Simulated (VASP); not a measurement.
# Th (Im-3m) in VASP: further runs

Th is run at these levels: PBE; tasks: single point.

Everything below comes from runs of VASP 6.6.1. Logs are shortened: lines on timing, memory, paths and dates and some standing lists are left out, and cuts for length are marked.

## (1) The cell of the first run

It takes space group Im-3m (No. 229, cubic). The conventional cell has a = 4.040 Å, b = 4.040 Å, c = 4.040 Å, α = 90.00°, β = 90.00°, γ = 90.00°. Within 4.6 Å of Th (site symmetry m-3m) lie 14 Th at 3.50 to 4.04 Å.

This isn't the form of Th at room conditions, which is fcc.

## (2) Single point, PBE (32.98 Å³/atom)

INCAR

```
SYSTEM = Th
PREC = Accurate ; ENCUT = 500
EDIFF = 1E-6 ; ISMEAR = -1
SIGMA = 0.03 ; LREAL = .False.
LASPH = .True. ; NELM = 200
ALGO = Normal ; ISIF = 2
LWAVE = .False. ; LCHARG = .True.
GGA = PE ; LELF = .True.
LVHAR = .True. ; NBANDS = 12
GGA_COMPAT = .False. ; LMAXMIX = 6
```

KPOINTS

```
regular mesh
0
Gamma
  14 14 14
  0 0 0
```

POSCAR

```
Th
1.0
   -2.0201627615      2.0201627615      2.0201627615
    2.0201627615     -2.0201627615      2.0201627615
    2.0201627615      2.0201627615     -2.0201627615
Th
1
Direct
    0.0000000000      0.0000000000      0.0000000000
```

Potentials or basis: VASP PAW PBE potentials, release 64 (Th).

On the command line:

```
> cat potpaw_PBE.64/Th/POTCAR > POTCAR
> mpirun -np 1 vasp_std > vasp.out
```

OUTCAR:

```text
SYSTEM = Th
   PREC = Accurate
   ENCUT = 500
   EDIFF = 1E-6
   ISMEAR = -1
   LREAL = .False.
   LASPH = .True.
   NELM = 200
   ISIF = 2
   GGA = PE

 ion  position               nearest neighbor table
   1  0.000  0.000  0.000-

  LATTYP: Found a body centered cubic cell.
 ALAT       =     4.0403255230

  Lattice vectors:

 A1 = (  -2.0201627615,   2.0201627615,   2.0201627615)
 A2 = (   2.0201627615,  -2.0201627615,   2.0201627615)
 A3 = (   2.0201627615,   2.0201627615,  -2.0201627615)

Analysis of symmetry for initial positions (statically):
=====================================================================
 Subroutine PRICEL returns:
 Original cell was already a primitive cell.

 Routine SETGRP: Setting up the symmetry group for a
 body centered cubic supercell.

 Subroutine GETGRP returns: Found 48 space group operations
 (whereof 48 operations were pure point group operations)
 out of a pool of 48 trial point group operations.

The static configuration has the point symmetry O_h .

Analysis of symmetry for dynamics (positions and initial velocities):
=====================================================================
 Subroutine PRICEL returns:
 Original cell was already a primitive cell.

 Routine SETGRP: Setting up the symmetry group for a
 body centered cubic supercell.

 Subroutine GETGRP returns: Found 48 space group operations
 (whereof 48 operations were pure point group operations)
 out of a pool of 48 trial point group operations.

The dynamic configuration has the point symmetry O_h .

 Subroutine INISYM returns: Found 48 space group operations
 (whereof 48 operations are pure point group operations),
 and found     1 'primitive' translations

----------------------------------------------------------------------------------------

                                     Primitive cell

  volume of cell :      32.9776

  direct lattice vectors                    reciprocal lattice vectors
    -2.020162761  2.020162761  2.020162761     0.000000000  0.247504810  0.247504810
     2.020162761 -2.020162761  2.020162761     0.247504810  0.000000000  0.247504810
     2.020162761  2.020162761 -2.020162761     0.247504810  0.247504810  0.000000000

  length of vectors
     3.499024542  3.499024542  3.499024542     0.350024659  0.350024659  0.350024659

  position of ions in fractional coordinates (direct lattice)
[... 82 lines left out ...]
   NFREE  =      0    steps in history (QN), initial steepest desc. (CG)
   ISIF   =      2    stress and relaxation
   ISYM   =      2    0-nonsym 1-usesym 2-fastsym
   POTIM  = 0.5000    time-step for ionic-motion
   TEBEG  =    0.0;   TEEND  =   0.0 temperature during run
   PSTRESS=    0.0 pullay stress
   NELECT =      12.0000    total number of electrons
   NUPDOWN=      -1.0000    fix difference up-down
   EMIN   =  10.00;   EMAX   =-10.00  energy-range for DOS
   EFERMI =   0.00;   METHOD = LEGACY
   ISMEAR =    -1;   SIGMA  =   0.03  broadening in eV -4-tet -1-fermi 0-gaus
   EFERMI_NEDOS =   21; number of points for ismear=-14 and -15
   IALGO  =     38    algorithm
   IMIX   =      4    mixing-type and parameters
     AMIX     =   0.40;   BMIX     =  1.00
     AMIX_MAG =   1.60;   BMIX_MAG =  1.00
  volume/ion in A,a.u.               =      32.98       222.54
  Fermi-wavevector in a.u.,A,eV,Ry     =   1.168770  2.208654 18.585861  1.366022
  Thomas-Fermi vector in A             =   2.305252
   LORBIT       =      0    0 simple, 1 ext, 2 COOP (PROOUT), +10 PAW based schemes
   GGA     = PE    functional components
   LHFCALC =     F    Hartree Fock is set to
   AEXX    =    0.0000 exact exchange contribution
   IVDW    =     0    specifies the selected vdW correction
   LEPSILON=     F    determine dielectric tensor
   LRPA    =     F    only Hartree local field effects (RPA)
 non-spin polarized calculation
  energy-cutoff  :      500.00
  volume of cell :       32.98
 maximum number of plane-waves:       887
 NGX is ok and might be reduce to    28
   NGX = 13   NGY = 13   NGZ = 13

 number of electron      12.0000000 magnetization

 Free energy of the ion-electron system (eV)
  ---------------------------------------------------
  ext. energy  EPLUGINS =         0.00000000
  ---------------------------------------------------
  free energy    TOTEN  =        -7.30077877 eV

  energy without entropy =       -7.29380535  energy(sigma->0) =       -7.29729206

 E-fermi :   7.4309     XC(G=0): -10.7827

 val. band max:        7.3955439988   @ k =   0.2143   0.0000   0.0000
 cond. band min:       7.4326166266   @ k =   0.2857   0.2143   0.1429
 fundamental gap:      0.0370726279
 Fermi energy:         7.4309054331

 k-point     1 :       0.0000    0.0000    0.0000
  band No.  band energies     occupation
      1     -32.1576      2.00000
      2      -8.9625      2.00000
      3      -8.9625      2.00000
      4      -8.9625      2.00000
      5       2.7891      2.00000
      6       8.5738      0.00000
      7       8.5738      0.00000
      8       8.5738      0.00000
      9       8.7416      0.00000
     10       8.7416      0.00000
     11       8.7416      0.00000
     12      10.5785      0.00000
[... 331 lines left out ...]
 k-point    24 :       0.3571    0.2857    0.0000
  band No.  band energies     occupation
      1     -31.9106      2.00000
      2     -10.6760      2.00000
      3     -10.3539      2.00000
      4      -9.2583      2.00000
      5       5.8462      2.00000
      6       7.4620      0.52370
      7       8.0608      0.00000
      8       9.1173      0.00000
      9       9.4240      0.00000
     10       9.7238      0.00000
     11      10.2957      0.00000
     12      10.3133      0.00000

 [... further k-points ...]

------------------------ aborting loop because EDIFF is reached ----------------------------------------

  FORCE on cell =-STRESS in cart. coord.  units (eV):
  Direction    XX          YY          ZZ          XY          YZ          ZX
  --------------------------------------------------------------------------------------
  -------------------------------------------------------------------------------------
  Total       -0.1474370     -0.1474370     -0.1474370      0.0000000      0.0000000      0.0000000
  in kB       -7.1630511     -7.1630511     -7.1630511      0.0000000      0.0000000      0.0000000
  external PRESSURE =      -7.1630511 kB  Pullay stress =       0.0000000 kB

 VOLUME and BASIS-vectors are now :
 -----------------------------------------------------------------------------
  energy-cutoff  :      500.00
  volume of cell :       32.98
      direct lattice vectors                 reciprocal lattice vectors
    -2.020162761  2.020162761  2.020162761     0.000000000  0.247504810  0.247504810
     2.020162761 -2.020162761  2.020162761     0.247504810  0.000000000  0.247504810
     2.020162761  2.020162761 -2.020162761     0.247504810  0.247504810  0.000000000

 POSITION                                       TOTAL-FORCE (eV/Angst)
 -----------------------------------------------------------------------------------
      0.00000      0.00000      0.00000         0.000000      0.000000      0.000000
 -----------------------------------------------------------------------------------
    total drift:                                0.000000      0.000000      0.000000

  FREE ENERGIE OF THE ION-ELECTRON SYSTEM (eV)
  ---------------------------------------------------
  free  energy   TOTEN  =        -7.3007787657 eV

  energy  without entropy=       -7.2938053511  energy(sigma->0) =       -7.29729206
```

stdout:

```text
POSCAR found type information on POSCAR Th
 POSCAR found :  1 types and       1 ions
 scaLAPACK will be used
 LDA part: xc-table for (Slater+PW92), standard interpolation
 POSCAR, INCAR and KPOINTS ok, starting setup
 FFT: planning ... GRIDC
 FFT: planning ... GRID_SOFT
 FFT: planning ... GRID
 WAVECAR not read
 entering main loop
```

Run time: 28 s. Hardware: 1 thread of Intel Xeon Platinum 8488C (Sapphire Rapids), shared host; peak memory 0.2 GiB.

What came out:

```yaml
Free_energy: -7.3008 eV
Pressure: -0.7 GPa
Band_gap_on_the_k_mesh: zero (bands 6 and 7 overlap by 1.65 eV)
```

Caveat: spin-orbit coupling is left out, which moves the levels of the heavy elements.

## (3) Single point, PBE (33.85 Å³/atom)

This run uses another cell than the first one, of 33.85 Å³/atom.

INCAR

```
SYSTEM = Th
  PREC = Accurate
  ENCUT = 500
  EDIFF = 1E-6
  ISMEAR = -1
  SIGMA = 0.03
  LREAL = .False.
  LASPH = .True.
  NELM = 200
  ALGO = Normal
  ISIF = 2
  LWAVE = .False.
  LCHARG = .False.
  GGA = PE
  NBANDS = 12
  GGA_COMPAT = .False.
  LMAXMIX = 6
```

KPOINTS

```
Automatic mesh
0
Gamma
  14 14 14
  0 0 0
```

POSCAR

```
Th
1.0
   -2.0377302760      2.0377302760      2.0377302760
    2.0377302760     -2.0377302760      2.0377302760
    2.0377302760      2.0377302760     -2.0377302760
Th
1
Direct
    0.0000000000      0.0000000000      0.0000000000
```

Potentials or basis: VASP PAW PBE potentials, release 64 (Th).

On the command line:

```
> cat potpaw_PBE.64/Th/POTCAR > POTCAR
> mpirun -np 1 vasp_std > vasp.out
```

Run time: 26 s. Hardware: 1 thread of Intel Xeon Platinum 8488C (Sapphire Rapids), shared host; peak memory 0.2 GiB.

Results (log left out):

```yaml
Free_energy: -7.2936 eV
Pressure: -2.0 GPa
Band_gap_on_the_k_mesh: zero (bands 6 and 7 overlap by 1.64 eV)
```

Levels at points of the mesh, in eV from the Fermi level:
```
           k point  band 2  band 3  band 4  band 5  band 6  band 7  band 8  band 9  band 10  band 11
(0.00, 0.00, 0.00)  -16.50  -16.50  -16.50   -4.62    1.15    1.15    1.15    1.29     1.29     1.29
(0.50, 0.00, 0.00)  -18.52  -17.15  -16.53   -2.80   -0.77    1.20    1.55    2.05     2.73     2.77
(0.50, 0.50, 0.50)  -17.88  -17.88  -17.88   -2.69   -2.69    1.52    1.97    1.97     1.97     3.26
```

Caveat: spin-orbit coupling is left out, which moves the levels of the heavy elements.

The gap in the log of VASP goes by the Fermi energy; the results here count the filled bands.